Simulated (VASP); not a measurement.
A run of VASP 6.6.1:

Contents of INCAR:

```
ALGO = Normal
EDIFF = 1E-8
ENCUT = 520
GGA = PE
ISIF = 2
ISMEAR = -1
LASPH = True
LCHARG = False
LEFG = True
LREAL = False
LWAVE = False
NBANDS = 22
NELM = 100
PREC = Accurate
SIGMA = 0.02
```

Contents of KPOINTS:

```
k-points
0
Gamma
  8 8 6
```

The input POSCAR:

```
BaAlGeH
1.0
    4.3448392139      0.0000000000      0.0000000000
   -2.1724196070      3.7627411346      0.0000000000
    0.0000000000      0.0000000000      5.2160600000
Ba Al Ge H
1 1 1 1
Direct
    0.0000000000      0.0000000000      0.0000000000
    0.6666666667      0.3333333333      0.5395000000
    0.3333333333      0.6666666667      0.4551000000
    0.6666666667      0.3333333333      0.8703000000
```

Potentials or basis: VASP PAW PBE potentials, release 64 (Ba_sv, Al, Ge_d, H).

Launch:

```sh
$ cat potpaw_PBE.64/Ba_sv/POTCAR potpaw_PBE.64/Al/POTCAR potpaw_PBE.64/Ge_d/POTCAR potpaw_PBE.64/H/POTCAR > POTCAR
$ mpirun -np 1 vasp_std > vasp.out
```

Hardware: 1 thread of Intel(R) Xeon(R) Platinum 8488C (Sapphire Rapids) (shared host).

**Question.** How long does it take, and how much memory?

**Answer.** Wall time 68 s on 1 thread of Intel(R) Xeon(R) Platinum 8488C (Sapphire Rapids), on a shared host, peak memory 0.26 GiB. Counts: scf iterations 16, k points 50.
